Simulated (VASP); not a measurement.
# CsH (Pm-3m) in VASP: phonons with LDA

Aim: the phonons of CsH with LDA.

All numbers are computed with VASP 6.6.1; they aren't measurements. Logs are shortened: lines on timing, memory, paths and dates and some standing lists are left out, and cuts for length are marked.

### 1 Starting point

Symmetry: Pm-3m, No. 221, cubic system. The conventional cell has a = 3.630 Å, b = 3.630 Å, c = 3.630 Å, α = 90.00°, β = 90.00°, γ = 90.00°. Around Cs (site symmetry m-3m) lie 8 H at 3.14 Å. H (site symmetry m-3m) is surrounded by 8 Cs at 3.14 Å.

The cell comes from a database or a generator and needn't be the stable form of this composition.

### 2 Phonons, LDA

INCAR reads:

```
SYSTEM = CsH
PREC     = Accurate       ! precision mode
ENCUT    = 520            ! plane-wave cutoff, eV
EDIFF    = 1E-8           ! SCF threshold, eV
ISMEAR   = 0              ! smearing method
SIGMA    = 0.01           ! smearing width, eV
LREAL    = .False.        ! projectors in reciprocal space
LASPH    = .True.         ! aspherical terms in the spheres
NELM     = 100            ! most SCF steps
ALGO     = Normal         ! electronic algorithm
ISIF     = 2              ! what is computed and relaxed
LWAVE    = .False.        ! write WAVECAR
LCHARG   = .False.        ! write CHGCAR
GGA      = CA             ! functional
IBRION   = 8              ! ionic algorithm
NSW      = 1              ! ionic steps
LEPSILON = .True.         ! dielectric tensor by DFPT
```

KPOINTS reads:

```
regular mesh
0
Gamma
  8 8 8
  0 0 0
```

POSCAR reads:

```
CsH
1.0
    3.6300021680      0.0000000000      0.0000000000
    0.0000000000      3.6300021680      0.0000000000
    0.0000000000      0.0000000000      3.6300021680
Cs H
1 1
Direct
    0.0000000000      0.0000000000      0.0000000000
    0.5000000000      0.5000000000      0.5000000000
```

Potentials or basis: VASP PAW LDA potentials, release 64 (Cs_sv, H).

Started as:

```sh
> cat potpaw_LDA.64/Cs_sv/POTCAR potpaw_LDA.64/H/POTCAR > POTCAR
> mpirun -np 1 vasp_std > vasp.out
```

OUTCAR:

```text
SYSTEM = CsH
   PREC = Accurate
   ENCUT = 520
   EDIFF = 1E-8
   ISMEAR = 0
   LREAL = .False.
   LASPH = .True.
   NELM = 100
   ISIF = 2
   GGA = CA
   IBRION = 8
   NSW = 1
   LEPSILON = .True.

 ion  position               nearest neighbor table
   1  0.000  0.000  0.000-
   2  0.500  0.500  0.500-

  LATTYP: Found a simple cubic cell.
 ALAT       =     3.6300021680

  Lattice vectors:

 A1 = (   3.6300021680,   0.0000000000,   0.0000000000)
 A2 = (   0.0000000000,   3.6300021680,   0.0000000000)
 A3 = (   0.0000000000,   0.0000000000,   3.6300021680)

Analysis of symmetry for initial positions (statically):
=====================================================================
 Subroutine PRICEL returns:
 Original cell was already a primitive cell.

 Routine SETGRP: Setting up the symmetry group for a
 simple cubic supercell.

 Subroutine GETGRP returns: Found 48 space group operations
 (whereof 48 operations were pure point group operations)
 out of a pool of 48 trial point group operations.

The static configuration has the point symmetry O_h .

Analysis of symmetry for dynamics (positions and initial velocities):
=====================================================================
 Subroutine PRICEL returns:
 Original cell was already a primitive cell.

 Routine SETGRP: Setting up the symmetry group for a
 simple cubic supercell.

 Subroutine GETGRP returns: Found 48 space group operations
 (whereof 48 operations were pure point group operations)
 out of a pool of 48 trial point group operations.

The dynamic configuration has the point symmetry O_h .

 Subroutine INISYM returns: Found 48 space group operations
 (whereof 48 operations are pure point group operations),
 and found     1 'primitive' translations

----------------------------------------------------------------------------------------

                                     Primitive cell

  volume of cell :      47.8322

  direct lattice vectors                    reciprocal lattice vectors
     3.630002168  0.000000000  0.000000000     0.275481929  0.000000000  0.000000000
     0.000000000  3.630002168  0.000000000     0.000000000  0.275481929  0.000000000
     0.000000000  0.000000000  3.630002168     0.000000000  0.000000000  0.275481929

  length of vectors
     3.630002168  3.630002168  3.630002168     0.275481929  0.275481929  0.275481929

  position of ions in fractional coordinates (direct lattice)
     0.000000000  0.000000000  0.000000000
     0.500000000  0.500000000  0.500000000

  ion indices of the primitive-cell ions
   primitive index   ion index
                 1           1
                 2           2

----------------------------------------------------------------------------------------

 KPOINTS: regular mesh

Automatic generation of k-mesh.
 Grid dimensions read from file:
 generate k-points for:    8    8    8

 Generating k-lattice:

  Cartesian coordinates                     Fractional coordinates (reciprocal lattice)
     0.034435241  0.000000000  0.000000000     0.125000000  0.000000000  0.000000000
     0.000000000  0.034435241  0.000000000     0.000000000  0.125000000  0.000000000
     0.000000000  0.000000000  0.034435241     0.000000000  0.000000000  0.125000000

  Length of vectors
     0.034435241  0.034435241  0.034435241

  Shift w.r.t. Gamma in fractional coordinates (k-lattice)
     0.000000000  0.000000000  0.000000000

 Subroutine IBZKPT returns following result:
 ===========================================

[... 405 lines left out ...]
 -----------------------------------------------------------------------------------
      0.00000      0.00000      0.00000         0.000000      0.000000      0.000000
      1.81500      1.81500      1.81500         0.000000      0.000000      0.000000
 -----------------------------------------------------------------------------------
    total drift:                                0.000000      0.000000      0.000000

  FREE ENERGIE OF THE ION-ELECTRON SYSTEM (eV)
  ---------------------------------------------------
  free  energy   TOTEN  =        -4.9510698102 eV

  energy  without entropy=       -4.9510698102  energy(sigma->0) =       -4.95106981

 HEAD OF MICROSCOPIC STATIC DIELECTRIC TENSOR (INDEPENDENT PARTICLE, excluding Hartree and local field effects)
 ------------------------------------------------------
           4.516263     0.000000    -0.000000
          -0.000000     4.516263     0.000000
          -0.000000    -0.000000     4.516263
 ------------------------------------------------------

 Free energy of the ion-electron system (eV)
  ---------------------------------------------------
  ---------------------------------------------------
  free energy    TOTEN  =        -0.47209501 eV

  energy without entropy =       -0.47209501

------------------------ aborting loop because EDIFF is reached ----------------------------------------

--------------------------------------- Ionic step        2  -------------------------------------------

------------------------ aborting loop because EDIFF is reached ----------------------------------------

--------------------------------------- Ionic step        3  -------------------------------------------

------------------------ aborting loop because EDIFF is reached ----------------------------------------

 PIEZOELECTRIC TENSOR FIELD DIRECTION 3  (e Angst)
 -----------------------------------------------------------------------------
    -0.00256  0.00000  0.00000           (  0.00001  0.00000  0.00000)
     0.00000 -0.00256  0.00000           (  0.00000  0.00001  0.00000)
    -0.00000  0.00000  0.00111           (  0.00000  0.00000  0.00002)

 PIEZOELECTRIC TENSOR FIELD DIRECTION 3  (C/m^2)
 -----------------------------------------------------------------------------
    -0.00086  0.00000  0.00000
     0.00000 -0.00086  0.00000
    -0.00000  0.00000  0.00037

--------------------------------------- Ionic step        4  -------------------------------------------

------------------------ aborting loop because EDIFF is reached ----------------------------------------

[... ionic steps 5 to 6 ...]

--------------------------------------- Ionic step        7  -------------------------------------------

 Free energy of the ion-electron system (eV)
  ---------------------------------------------------
  ---------------------------------------------------
  free energy    TOTEN  =        -0.01588353 eV

  energy without entropy =       -0.01588353

------------------------ aborting loop because EDIFF is reached ----------------------------------------

 INTERNAL STRAIN TENSOR  FOR ION    2  DIRECTION 1   (eV/Angst):
 -----------------------------------------------------------------------------
    -0.00682 -0.00000  0.00000
    -0.00000  0.00599 -0.00000
     0.00000 -0.00000  0.00599

 MACROSCOPIC STATIC DIELECTRIC TENSOR (including local field effects in DFT)
 ------------------------------------------------------
           4.251918     0.000000     0.000000
          -0.000000     4.251918    -0.000000
          -0.000000    -0.000000     4.251918
 ------------------------------------------------------

 PIEZOELECTRIC TENSOR (including local field effects)  for field in x, y, z        (e  Angst)
          XX          YY          ZZ          XY          YZ          ZX
  --------------------------------------------------------------------------------
  x     0.00000     0.00000     0.00000     0.00000     0.00000     0.00000
  y     0.00000     0.00000     0.00000     0.00000     0.00000     0.00000
  z     0.00000     0.00000     0.00000     0.00000     0.00000     0.00000

 PIEZOELECTRIC TENSOR (including local field effects)  for field in x, y, z        (C/m^2)
          XX          YY          ZZ          XY          YZ          ZX
  --------------------------------------------------------------------------------
  x     0.00000     0.00000     0.00000     0.00000     0.00000     0.00000
  y     0.00000     0.00000     0.00000     0.00000     0.00000     0.00000
  z     0.00000     0.00000     0.00000     0.00000     0.00000     0.00000

 BORN EFFECTIVE CHARGES (including local field effects) (in |e|, cummulative output)
 ---------------------------------------------------------------------------------
 ion    1
    1     1.16817    -0.00000    -0.00000
    2    -0.00000     1.16817     0.00000
    3     0.00000     0.00000     1.16817
 ion    2
    1    -1.16817     0.00000     0.00000
    2     0.00000    -1.16817    -0.00000
    3    -0.00000    -0.00000    -1.16817

 INTERNAL STRAIN TENSOR FOR ION    2 for displacements in x,y,z  (eV/Angst):
          X           Y           Z          XY          YZ          ZX
  --------------------------------------------------------------------------------
  x     0.00000     0.00000     0.00000     0.00000     0.00000     0.00000
  y     0.00000     0.00000     0.00000     0.00000     0.00000     0.00000
  z     0.00000     0.00000     0.00000     0.00000     0.00000     0.00000

 SECOND DERIVATIVES (NOT SYMMETRIZED)
 ------------------------------------
               1X          1Y          1Z          2X          2Y          2Z
  1X    -0.669628    0.000000    0.000000    0.669628   -0.000000   -0.000000
  1Y     0.000000   -0.669628    0.000000   -0.000000    0.669628   -0.000000
  1Z     0.000000    0.000000   -0.669628   -0.000000   -0.000000    0.669628
  2X     0.668155   -0.000000   -0.000000   -0.668155    0.000000    0.000000
  2Y    -0.000000    0.668155   -0.000000    0.000000   -0.668155    0.000000
  2Z    -0.000000   -0.000000    0.668155    0.000000    0.000000   -0.668155

 Eigenvectors and eigenvalues of the dynamical matrix
 ----------------------------------------------------

   1 f  =   12.826875 THz    80.593633 2PiTHz  427.858500 cm-1    53.047669 meV
             X         Y         Z           dx          dy          dz
      0.000000  0.000000  0.000000     0.000000    0.000000   -0.086514
      1.815001  1.815001  1.815001    -0.000000    0.000000    0.996251
[... 21 lines left out ...]
   6 f/i=    0.001217 THz     0.007645 2PiTHz    0.040586 cm-1     0.005032 meV
             X         Y         Z           dx          dy          dz
      0.000000  0.000000  0.000000     0.681723    0.725194    0.043160
      1.815001  1.815001  1.815001     0.059200    0.062975    0.003748

--------------------------------------------------------------------------------------------------------

 MACROSCOPIC STATIC DIELECTRIC TENSOR IONIC CONTRIBUTION
 ------------------------------------------------------
           7.717922    -0.000000    -0.000000
          -0.000000     7.717922     0.000000
          -0.000000     0.000000     7.717922
 ------------------------------------------------------

 ELASTIC MODULI CONTR FROM IONIC RELAXATION (kBar)
 Direction    XX          YY          ZZ          XY          YZ          ZX
 --------------------------------------------------------------------------------
 XX           0.0000      0.0000      0.0000      0.0000      0.0000      0.0000
 YY           0.0000      0.0000      0.0000      0.0000      0.0000      0.0000
 ZZ           0.0000      0.0000      0.0000      0.0000      0.0000      0.0000
 XY           0.0000      0.0000      0.0000      0.0000      0.0000      0.0000
 YZ           0.0000      0.0000      0.0000      0.0000      0.0000      0.0000
 ZX           0.0000      0.0000      0.0000      0.0000      0.0000      0.0000
 --------------------------------------------------------------------------------

 PIEZOELECTRIC TENSOR IONIC CONTR  for field in x, y, z        (C/m^2)
          XX          YY          ZZ          XY          YZ          ZX
  --------------------------------------------------------------------------------
  x     0.00000     0.00000     0.00000     0.00000     0.00000     0.00000
  y     0.00000     0.00000     0.00000     0.00000     0.00000     0.00000
  z     0.00000     0.00000     0.00000     0.00000     0.00000     0.00000
```

It took 84 s on 1 thread of Intel Xeon 6975P-C (Granite Rapids), shared host; peak memory 0.23 GiB.

Results:

```yaml
Electronic_dielectric_tensor_diagonal: 4.25
Born_charges_mean_of_the_diagonal: Cs +1.17; H -1.17 e
Highest_phonon_frequency_at_Γ_LO-TO_splitting_left_out: 428 cm⁻¹
```

Phonon frequencies in cm⁻¹ (negative: imaginary):
| q point | frequencies |
| --- | --- |
| (0.000, 0.000, 0.000) | 0 0 0 428 428 428 |

Electronic dielectric tensor:
```
4.25 0.00 0.00
0.00 4.25 0.00
0.00 0.00 4.25
```

Born effective charge tensors (e):
atom 1, Cs
```
1.17 0.00 0.00
0.00 1.17 0.00
0.00 0.00 1.17
```
atom 2, H
```
-1.17  0.00  0.00
 0.00 -1.17  0.00
 0.00  0.00 -1.17
```

The run has no spin-orbit coupling, so splittings on Cs are missing.
